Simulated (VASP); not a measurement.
# CaAlSiH (P3m1) in VASP: notebook, part 3 of 4

VASP 6.6.1.

## 5. Single point, PBEsol

This run uses another cell than the first one, of 18.16 Å³/atom.

Contents of INCAR:

```
ALGO = Normal
EDIFF = 1E-6
ENCUT = 500
GGA = PS
GGA_COMPAT = F
ISIF = 2
ISMEAR = 0
LASPH = T
LCHARG = T
LELF = T
LREAL = F
LVHAR = T
LWAVE = F
NBANDS = 17
NELM = 120
PREC = Accurate
SIGMA = 0.01
```

Contents of KPOINTS:

```
k-points
0
Gamma
  6 6 4
```

Contents of POSCAR:

```
CaAlSiH
1.0
    4.1978030947      0.0000000000      0.0000000000
   -2.0989015473      3.6354043886      0.0000000000
    0.0000000000      0.0000000000      4.7600518532
Ca Al Si H
1 1 1 1
Direct
    0.0000000000      0.0000000000      0.9999210000
    0.6666666667      0.3333333333      0.4571120000
    0.3333333333      0.6666666667      0.5658920000
    0.6666666667      0.3333333333      0.0837750000
```

Potentials or basis: VASP PAW PBE potentials, release 64 (Ca_sv, Al, Si, H).

On the command line:

```bash
$ cat potpaw_PBE.64/Ca_sv/POTCAR potpaw_PBE.64/Al/POTCAR potpaw_PBE.64/Si/POTCAR potpaw_PBE.64/H/POTCAR > POTCAR
$ mpirun -np 1 vasp_std > vasp.out
```

OUTCAR:

```text
EDIFF = 1E-6
   ENCUT = 500
   GGA = PS
   ISIF = 2
   ISMEAR = 0
   LASPH = T
   LREAL = F
   NELM = 120
   PREC = Accurate

 ion  position               nearest neighbor table
   1  0.000  0.000  1.000-   2 3.26   2 3.26   2 3.26
   2  0.667  0.333  0.457-   4 1.78   3 2.48   3 2.48   3 2.48   1 3.26   1 3.26   1 3.26
   3  0.333  0.667  0.566-   2 2.48   2 2.48   2 2.48
   4  0.667  0.333  0.084-   2 1.78

  LATTYP: Found a hexagonal cell.
 ALAT       =     4.1978030947
 C/A-ratio  =     1.1339388118

  Lattice vectors:

 A1 = (   4.1978030947,   0.0000000000,   0.0000000000)
 A2 = (  -2.0989015473,   3.6354043886,   0.0000000000)
 A3 = (   0.0000000000,   0.0000000000,   4.7600518532)

Analysis of symmetry for initial positions (statically):
=====================================================================
 Subroutine PRICEL returns:
 Original cell was already a primitive cell.

 Routine SETGRP: Setting up the symmetry group for a
 hexagonal supercell.

 Subroutine GETGRP returns: Found  6 space group operations
 (whereof  6 operations were pure point group operations)
 out of a pool of 24 trial point group operations.

The static configuration has the point symmetry C_3v.

Analysis of symmetry for dynamics (positions and initial velocities):
=====================================================================
 Subroutine PRICEL returns:
 Original cell was already a primitive cell.

 Routine SETGRP: Setting up the symmetry group for a
 hexagonal supercell.

 Subroutine GETGRP returns: Found  6 space group operations
 (whereof  6 operations were pure point group operations)
 out of a pool of 24 trial point group operations.

The dynamic configuration has the point symmetry C_3v.

 Subroutine INISYM returns: Found  6 space group operations
 (whereof  6 operations are pure point group operations),
 and found     1 'primitive' translations

----------------------------------------------------------------------------------------

                                     Primitive cell

  volume of cell :      72.6418

  direct lattice vectors                    reciprocal lattice vectors
     4.197803095  0.000000000  0.000000000     0.238219844  0.137536281  0.000000000
    -2.098901547  3.635404389  0.000000000     0.000000000  0.275072562  0.000000000
     0.000000000  0.000000000  4.760051853     0.000000000  0.000000000  0.210081745

  length of vectors
     4.197803095  4.197803327  4.760051853     0.275072577  0.275072562  0.210081745

  position of ions in fractional coordinates (direct lattice)
     0.000000000  0.000000000  0.999921000
     0.666666667  0.333333333  0.457112000
     0.333333333  0.666666667  0.565892000
     0.666666667  0.333333333  0.083775000

  ion indices of the primitive-cell ions
   primitive index   ion index
                 1           1
                 2           2
                 3           3
                 4           4

----------------------------------------------------------------------------------------

 KPOINTS: k-points

Automatic generation of k-mesh.
 Grid dimensions read from file:
 generate k-points for:    6    6    4

 Generating k-lattice:

  Cartesian coordinates                     Fractional coordinates (reciprocal lattice)
     0.039703307  0.022922714  0.000000000     0.166666667  0.000000000  0.000000000
     0.000000000  0.045845427  0.000000000     0.000000000  0.166666667  0.000000000
     0.000000000  0.000000000  0.052520436     0.000000000  0.000000000  0.250000000

  Length of vectors
     0.045845430  0.045845427  0.052520436

  Shift w.r.t. Gamma in fractional coordinates (k-lattice)
     0.000000000  0.000000000  0.000000000

 Subroutine IBZKPT returns following result:
 ===========================================

 Found     24 irreducible k-points:

 Following reciprocal coordinates:
            Coordinates               Weight
  0.000000  0.000000  0.000000      1.000000
  0.166667  0.000000  0.000000      6.000000
  0.333333 -0.000000  0.000000      6.000000
  0.500000 -0.000000  0.000000      3.000000
  0.166667  0.166667  0.000000      6.000000
  0.333333  0.166667  0.000000     12.000000
[... 16 lines left out ...]
  0.333333  0.166667  0.500000     12.000000
  0.333333  0.333333  0.500000      2.000000
   k-points           NKPTS =     24   k-points in BZ     NKDIM =     24   number of bands    NBANDS=     17
   number of dos      NEDOS =    301   number of ions     NIONS =      4
   total plane-waves  NPLWV =  36864
   dimension x,y,z NGX =    32 NGY =   32 NGZ =   36
   dimension x,y,z NGXF=    64 NGYF=   64 NGZF=   72
   ions per type =               1   1   1   1
   NGX,Y,Z   is equivalent  to a cutoff of  12.67, 12.67, 12.57 a.u.
   NGXF,Y,Z  is equivalent  to a cutoff of  25.35, 25.35, 25.15 a.u.
 SYSTEM =  unknown system
   PREC   = accura    normal or accurate (medium, high low for compatibility)
   ISTART =      0    job   : 0-new  1-cont  2-samecut
   ICHARG =      2    charge: 1-file 2-atom 10-const
   ISPIN  =      1    spin polarized calculation?
   LNONCOLLINEAR =      F non collinear calculations
   LSORBIT =      F    spin-orbit coupling
   LASPH  =      T    aspherical Exc in radial PAW
   ENCUT  =  500.0 eV  36.75 Ry    6.06 a.u.   7.65  7.65  8.68*2*pi/ulx,y,z
   NELM   =    120;   NELMIN=  2; NELMDL= -5     # of ELM steps
   EDIFF  = 0.1E-05   stopping-criterion for ELM
   LREAL  =      F    real-space projection
[... 7 lines left out ...]
   TEBEG  =    0.0;   TEEND  =   0.0 temperature during run
   PSTRESS=    0.0 pullay stress
   NELECT =      18.0000    total number of electrons
   NUPDOWN=      -1.0000    fix difference up-down
   EMIN   =  10.00;   EMAX   =-10.00  energy-range for DOS
   EFERMI =   0.00;   METHOD = LEGACY
   ISMEAR =     0;   SIGMA  =   0.01  broadening in eV -4-tet -1-fermi 0-gaus
   EFERMI_NEDOS =   21; number of points for ismear=-14 and -15
   IALGO  =     38    algorithm
   IMIX   =      4    mixing-type and parameters
     AMIX     =   0.40;   BMIX     =  1.00
     AMIX_MAG =   1.60;   BMIX_MAG =  1.00
  volume/ion in A,a.u.               =      18.16       122.55
  Fermi-wavevector in a.u.,A,eV,Ry     =   1.028261  1.943132 14.385731  1.057321
  Thomas-Fermi vector in A             =   2.162249
   LORBIT       =      0    0 simple, 1 ext, 2 COOP (PROOUT), +10 PAW based schemes
   GGA     = PS    functional components
   LHFCALC =     F    Hartree Fock is set to
   AEXX    =    0.0000 exact exchange contribution
   IVDW    =     0    specifies the selected vdW correction
   LEPSILON=     F    determine dielectric tensor
   LRPA    =     F    only Hartree local field effects (RPA)
 non-spin polarized calculation
 Gauss-broadening in eV      SIGMA  =   0.01
  energy-cutoff  :      500.00
  volume of cell :       72.64
 maximum number of plane-waves:      1866
 NGX is ok and might be reduce to    32
   NGX = 15   NGY = 15   NGZ = 17

 number of electron      17.9999996 magnetization

 Free energy of the ion-electron system (eV)
  ---------------------------------------------------
  ext. energy  EPLUGINS =         0.00000000
  ---------------------------------------------------
  free energy    TOTEN  =       -16.85679237 eV

  energy without entropy =      -16.85679237  energy(sigma->0) =      -16.85679237

 E-fermi :   4.7369     XC(G=0):  -9.3658

 val. band max:        4.5949169699   @ k =   0.0000   0.0000   0.5000
 cond. band min:       4.8974688786   @ k =   0.5000  -0.0000   0.0000
 fundamental gap:      0.3025519087
 Fermi energy:         4.7368515199

 k-point     1 :       0.0000    0.0000    0.0000
  band No.  band energies     occupation
      1     -36.5210      2.00000
      2     -17.6611      2.00000
      3     -17.5689      2.00000
      4     -17.5689      2.00000
      5      -5.1869      2.00000
      6       0.1048      2.00000
[... 9 lines left out ...]
     16       8.3880      0.00000
     17       8.4650      0.00000
[... 441 lines left out ...]
 k-point    24 :       0.3333    0.3333    0.5000
  band No.  band energies     occupation
      1     -36.5161      2.00000
      2     -17.6616      2.00000
      3     -17.6188      2.00000
      4     -17.6098      2.00000
      5      -2.6356      2.00000
      6      -1.5430      2.00000
[... 9 lines left out ...]
     16       9.7196      0.00000
     17       9.8614      0.00000

------------------------ aborting loop because EDIFF is reached ----------------------------------------

  FORCE on cell =-STRESS in cart. coord.  units (eV):
  Direction    XX          YY          ZZ          XY          YZ          ZX
  --------------------------------------------------------------------------------------
  -------------------------------------------------------------------------------------
  Total       -1.8812011     -1.8812014     -1.4948389     -0.0000000     -0.0000000      0.0000000
  in kB      -41.4915190    -41.4915251    -32.9699663     -0.0000000     -0.0000000      0.0000000
  external PRESSURE =     -38.6510035 kB  Pullay stress =       0.0000000 kB

 VOLUME and BASIS-vectors are now :
 -----------------------------------------------------------------------------
  energy-cutoff  :      500.00
  volume of cell :       72.64
      direct lattice vectors                 reciprocal lattice vectors
     4.197803095  0.000000000  0.000000000     0.238219844  0.137536281  0.000000000
    -2.098901547  3.635404389  0.000000000     0.000000000  0.275072562  0.000000000
     0.000000000  0.000000000  4.760051853     0.000000000  0.000000000  0.210081745

 POSITION                                       TOTAL-FORCE (eV/Angst)
 -----------------------------------------------------------------------------------
      0.00000      0.00000      4.75968         0.000000      0.000000     -0.021832
      2.09890      1.21180      2.17588        -0.000000     -0.000000      0.008509
     -0.00000      2.42360      2.69368        -0.000000      0.000000     -0.031135
      2.09890      1.21180      0.39877         0.000000     -0.000000      0.044458
 -----------------------------------------------------------------------------------
    total drift:                               -0.000000      0.000001      0.000182

  FREE ENERGIE OF THE ION-ELECTRON SYSTEM (eV)
  ---------------------------------------------------
  free  energy   TOTEN  =       -16.8567923698 eV

  energy  without entropy=      -16.8567923698  energy(sigma->0) =      -16.85679237
```

OSZICAR:

```text
N       E                     dE             d eps       ncg     rms          rms(c)
DAV:   1     0.859765101118E+02    0.85977E+02   -0.77427E+03   816   0.910E+02
DAV:   2    -0.137981901180E+02   -0.99775E+02   -0.96633E+02   973   0.219E+02
DAV:   3    -0.171795286162E+02   -0.33813E+01   -0.33591E+01  1282   0.362E+01
DAV:   4    -0.172905980154E+02   -0.11107E+00   -0.11094E+00  1184   0.575E+00
DAV:   5    -0.172929212298E+02   -0.23232E-02   -0.23228E-02  1249   0.775E-01    0.576E+00
DAV:   6    -0.169505499194E+02    0.34237E+00   -0.31098E-01  1072   0.279E+00    0.322E+00
DAV:   7    -0.168566196004E+02    0.93930E-01   -0.32457E-01  1062   0.303E+00    0.627E-01
DAV:   8    -0.168566256476E+02   -0.60472E-05   -0.42514E-02  1019   0.105E+00    0.189E-01
DAV:   9    -0.168567387690E+02   -0.11312E-03   -0.12946E-03  1041   0.221E-01    0.867E-02
DAV:  10    -0.168567926190E+02   -0.53850E-04   -0.28252E-04  1110   0.896E-02    0.230E-02
DAV:  11    -0.168567925874E+02    0.31585E-07   -0.28273E-05  1029   0.317E-02    0.933E-03
DAV:  12    -0.168567925991E+02   -0.11655E-07   -0.10468E-05  1031   0.142E-02    0.420E-03
DAV:  13    -0.168567923698E+02    0.22923E-06   -0.13859E-06   758   0.723E-03
   1 F= -.16856792E+02 E0= -.16856792E+02  d E =-.126657E-91
```

It took 27 s on 1 thread of AMD EPYC 7R43 (Zen 3), shared host; peak memory 0.17 GiB.

Results:

| Item | Value |
| --- | --- |
| Free energy | -16.8568 eV |
| Pressure | -3.9 GPa |
| Largest force | 0.044 eV/Å |
| Band gap on the k mesh | 0.30 eV (least direct gap 1.17 eV) |

Forces on the atoms (eV/Å):
```
Ca   0.000  0.000 -0.022
Al   0.000  0.000  0.009
Si   0.000  0.000 -0.031
H    0.000  0.000  0.044
```

Caveat: the cell stands under tension; the PAW data sets were made with another functional, which shifts forces and pressure a little. A k mesh can miss the band edges.

(Part 3 of 4 ends here.)
